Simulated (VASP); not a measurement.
# GaFe3 (Pm-3m) in VASP: notebook

The runs below take GaFe3 through single point, relaxation of cell and atoms, with PBEsol.

All numbers are computed with VASP 6.6.1; they aren't measurements. Logs are shortened: lines on timing, memory, paths and dates and some standing lists are left out, and cuts for length are marked.

**1. The cell of the first run**

The structure is cubic, space group Pm-3m (No. 221). Conventional cell: a = 3.493 Å, b = 3.493 Å, c = 3.493 Å, α = 90.00°, β = 90.00°, γ = 90.00°. Within 3.3 Å of Ga (site symmetry m-3m) lie 12 Fe at 2.47 Å. Fe (site symmetry 4/mmm) has 4 Ga at 2.47 Å and 8 Fe at 2.47 Å within 3.3 Å.

**2. Single point, PBEsol, collinear spin, ferromagnetic start**

The input, INCAR:

```
PREC = Accurate
ENCUT = 520
EDIFF = 1E-6
ISMEAR = -1
SIGMA = 0.1
LREAL = False
LASPH = True
NELM = 150
ALGO = Normal
ISIF = 2
LWAVE = False
LCHARG = True
ISPIN = 2
MAGMOM = 0 3.5 3.5 3.5
LORBIT = 11
LMAXMIX = 4
GGA = PS
LELF = True
LVHAR = True
NBANDS = 30
```

The input, KPOINTS:

```
Automatic mesh
0
Gamma
  5 5 5
```

The input, POSCAR:

```
GaFe3
1.0
    3.4934831875      0.0000000000      0.0000000000
    0.0000000000      3.4934831875      0.0000000000
    0.0000000000      0.0000000000      3.4934831875
Ga Fe
1 3
Direct
    0.0000000000      0.0000000000      0.0000000000
    0.0000000000      0.5000000000      0.5000000000
    0.5000000000      0.0000000000      0.5000000000
    0.5000000000      0.5000000000      0.0000000000
```

Potentials or basis: VASP PAW PBE potentials, release 64 (Ga_d, Fe).

Started as:

```
cat potpaw_PBE.64/Ga_d/POTCAR potpaw_PBE.64/Fe/POTCAR > POTCAR
mpirun -np 1 vasp_std > vasp.out
```

OUTCAR:

```text
PREC = Accurate
   ENCUT = 520
   EDIFF = 1E-6
   ISMEAR = -1
   LREAL = False
   LASPH = True
   NELM = 150
   ISIF = 2
   ISPIN = 2
   LORBIT = 11
   GGA = PS

 ion  position               nearest neighbor table
   1  0.000  0.000  0.000-   2 2.47   3 2.47   4 2.47   2 2.47   3 2.47   2 2.47   4 2.47   2 2.47
                             3 2.47   4 2.47   3 2.47   4 2.47
   2  0.000  0.500  0.500-   1 2.47   3 2.47   4 2.47   1 2.47   4 2.47   1 2.47   3 2.47   1 2.47
                             3 2.47   4 2.47   4 2.47   3 2.47
   3  0.500  0.000  0.500-   1 2.47   2 2.47   4 2.47   1 2.47   4 2.47   2 2.47   4 2.47   4 2.47
                             1 2.47   2 2.47   1 2.47   2 2.47
   4  0.500  0.500  0.000-   1 2.47   2 2.47   3 2.47   2 2.47   3 2.47   1 2.47   3 2.47   3 2.47
                             1 2.47   2 2.47   2 2.47   1 2.47

  LATTYP: Found a simple cubic cell.
 ALAT       =     3.4934831875

  Lattice vectors:

 A1 = (   3.4934831875,   0.0000000000,   0.0000000000)
 A2 = (   0.0000000000,   3.4934831875,   0.0000000000)
 A3 = (   0.0000000000,   0.0000000000,   3.4934831875)

Analysis of symmetry for initial positions (statically):
=====================================================================
 Subroutine PRICEL returns:
 Original cell was already a primitive cell.

 Routine SETGRP: Setting up the symmetry group for a
 simple cubic supercell.

 Subroutine GETGRP returns: Found 48 space group operations
 (whereof 48 operations were pure point group operations)
 out of a pool of 48 trial point group operations.

The static configuration has the point symmetry O_h .

Analysis of symmetry for dynamics (positions and initial velocities):
=====================================================================
 Subroutine PRICEL returns:
 Original cell was already a primitive cell.

 Routine SETGRP: Setting up the symmetry group for a
 simple cubic supercell.

 Subroutine GETGRP returns: Found 48 space group operations
 (whereof 48 operations were pure point group operations)
 out of a pool of 48 trial point group operations.

The dynamic configuration has the point symmetry O_h .

Analysis of structural, dynamic, and magnetic symmetry:
=====================================================================
 Subroutine PRICEL returns:
 Original cell was already a primitive cell.
[... 121 lines left out ...]
   LORBIT       =     11    0 simple, 1 ext, 2 COOP (PROOUT), +10 PAW based schemes
   GGA     = PS    functional components
   LHFCALC =     F    Hartree Fock is set to
   AEXX    =    0.0000 exact exchange contribution
   IVDW    =     0    specifies the selected vdW correction
   LEPSILON=     F    determine dielectric tensor
   LRPA    =     F    only Hartree local field effects (RPA)
 spin polarized calculation
  energy-cutoff  :      520.00
  volume of cell :       42.64
 maximum number of plane-waves:      1189
 NGX is ok and might be reduce to    28
   NGX = 13   NGY = 13   NGZ = 13

 number of electron      37.0000000 magnetization      10.5000000

 number of electron      37.0000020 magnetization       6.0996065

 Free energy of the ion-electron system (eV)
  ---------------------------------------------------
  ext. energy  EPLUGINS =         0.00000000
  ---------------------------------------------------
  free energy    TOTEN  =       -30.48989701 eV

  energy without entropy =      -30.38815833  energy(sigma->0) =      -30.43902767

 E-fermi :   7.7897     XC(G=0): -13.8189

 val. band max:        7.7660782926   @ k =   0.2000   0.2000   0.0000
 cond. band min:       7.8145339770   @ k =   0.2000   0.2000   0.0000
 fundamental gap:      0.0484556844
 Fermi energy:         7.7897031536

 spin component 1

 k-point     1 :       0.0000    0.0000    0.0000
  band No.  band energies     occupation
      1      -6.9319      1.00000
      2      -6.9319      1.00000
      3      -6.8607      1.00000
      4      -6.8607      1.00000
      5      -6.8607      1.00000
      6      -3.5889      1.00000
[... 319 lines left out ...]
     29      25.4001      0.00000
     30      25.4004      0.00000
 Fermi energy:         7.7897031536

 spin component 2

 k-point     1 :       0.0000    0.0000    0.0000
  band No.  band energies     occupation
      1      -6.9360      1.00000
      2      -6.9360      1.00000
      3      -6.8569      1.00000
      4      -6.8569      1.00000
      5      -6.8569      1.00000
      6      -3.4111      1.00000
[... 319 lines left out ...]
     29      25.5539      0.00000
     30      25.5540      0.00000

------------------------ aborting loop because EDIFF is reached ----------------------------------------

  FORCE on cell =-STRESS in cart. coord.  units (eV):
  Direction    XX          YY          ZZ          XY          YZ          ZX
  --------------------------------------------------------------------------------------
  -------------------------------------------------------------------------------------
  Total        5.0064933      5.0064933      5.0064933      0.0000000     -0.0000000      0.0000000
  in kB      188.1344172    188.1344172    188.1344172      0.0000000     -0.0000000      0.0000000
  external PRESSURE =     188.1344172 kB  Pullay stress =       0.0000000 kB

 VOLUME and BASIS-vectors are now :
 -----------------------------------------------------------------------------
  energy-cutoff  :      520.00
  volume of cell :       42.64
      direct lattice vectors                 reciprocal lattice vectors
     3.493483187  0.000000000  0.000000000     0.286247263  0.000000000  0.000000000
     0.000000000  3.493483187  0.000000000     0.000000000  0.286247263  0.000000000
     0.000000000  0.000000000  3.493483187     0.000000000  0.000000000  0.286247263

 POSITION                                       TOTAL-FORCE (eV/Angst)
 -----------------------------------------------------------------------------------
      0.00000      0.00000      0.00000         0.000000      0.000000      0.000000
      0.00000      1.74674      1.74674         0.000000      0.000000      0.000000
      1.74674      0.00000      1.74674         0.000000      0.000000      0.000000
      1.74674      1.74674      0.00000         0.000000      0.000000      0.000000
 -----------------------------------------------------------------------------------
    total drift:                               -0.000000      0.000000      0.000000

  FREE ENERGIE OF THE ION-ELECTRON SYSTEM (eV)
  ---------------------------------------------------
  free  energy   TOTEN  =       -30.4898970132 eV

  energy  without entropy=      -30.3881583331  energy(sigma->0) =      -30.43902767

 total charge

# of ion       s       p       d       tot
------------------------------------------
    1        0.913   1.073  10.073  12.059
    2        0.501   0.619   6.363   7.483
    3        0.501   0.619   6.363   7.483
    4        0.501   0.619   6.363   7.483
--------------------------------------------------
tot          2.417   2.929  29.163  34.508

 magnetization (x)

# of ion       s       p       d       tot
------------------------------------------
    1       -0.013  -0.119   0.030  -0.101
    2        0.004   0.002   2.031   2.037
    3        0.004   0.002   2.031   2.037
    4        0.004   0.002   2.031   2.037
--------------------------------------------------
tot         -0.002  -0.112   6.124   6.010
```

OSZICAR:

```text
N       E                     dE             d eps       ncg     rms          rms(c)
DAV:   1     0.258637328445E+03    0.25864E+03   -0.16395E+04  1318   0.204E+03
DAV:   2    -0.864811085322E+01   -0.26729E+03   -0.25022E+03  1200   0.394E+02
DAV:   3    -0.331478200965E+02   -0.24500E+02   -0.23532E+02  1326   0.128E+02
DAV:   4    -0.336429751592E+02   -0.49516E+00   -0.49454E+00  1356   0.207E+01
DAV:   5    -0.336523065819E+02   -0.93314E-02   -0.93309E-02  1392   0.273E+00    0.243E+01
DAV:   6    -0.315560021244E+02    0.20963E+01   -0.22006E+01  1412   0.691E+01    0.121E+01
DAV:   7    -0.305871427665E+02    0.96886E+00   -0.43305E+00  1386   0.352E+01    0.681E+00
DAV:   8    -0.305335671271E+02    0.53576E-01   -0.21170E-01  1412   0.375E+00    0.250E+00
DAV:   9    -0.304940886472E+02    0.39478E-01   -0.33580E-02  1580   0.233E+00    0.687E-01
DAV:  10    -0.304900650733E+02    0.40236E-02   -0.49595E-03  1332   0.766E-01    0.169E-01
DAV:  11    -0.304898984460E+02    0.16663E-03   -0.28182E-04  1546   0.189E-01    0.588E-02
DAV:  12    -0.304898973353E+02    0.11106E-05   -0.52153E-05  1364   0.682E-02    0.236E-02
DAV:  13    -0.304898970132E+02    0.32217E-06   -0.32508E-06  1332   0.183E-02
   1 F= -.30489897E+02 E0= -.30439028E+02  d E =-.101739E+00  mag=     6.0991
```

stdout:

```text
POSCAR found type information on POSCAR GaFe
 POSCAR found :  2 types and       4 ions
 scaLAPACK will be used
 -----------------------------------------------------------------------------
|                                                                             |
|                                                                             |
|     You enforced a specific xc type in the INCAR file but a different       |
|     I HOPE YOU KNOW WHAT YOU ARE DOING!                                     |
|                                                                             |
 -----------------------------------------------------------------------------

 LDA part: xc-table for (Slater+PW92), standard interpolation
 POSCAR, INCAR and KPOINTS ok, starting setup
 FFT: planning ... GRIDC
 FFT: planning ... GRID_SOFT
 FFT: planning ... GRID
 WAVECAR not read
 entering main loop
```

Run time: 66 s. Hardware: 1 thread of Intel Xeon 8259CL, shared host; peak memory 0.18 GiB.

Results:

```
Free energy                                           : -30.4899 eV
Pressure                                              : 18.8 GPa
Net moment                                            : 6.10 μB per cell
Site moments                                          : Ga -0.10; Fe +2.04 μB
Valence electrons inside the program's atomic spheres : Ga 12.06; Fe 7.48
```

Caveat: the cell stands under pressure; the PAW data sets were made with another functional, which shifts forces and pressure a little.

(Part 1 of 2 ends here.)
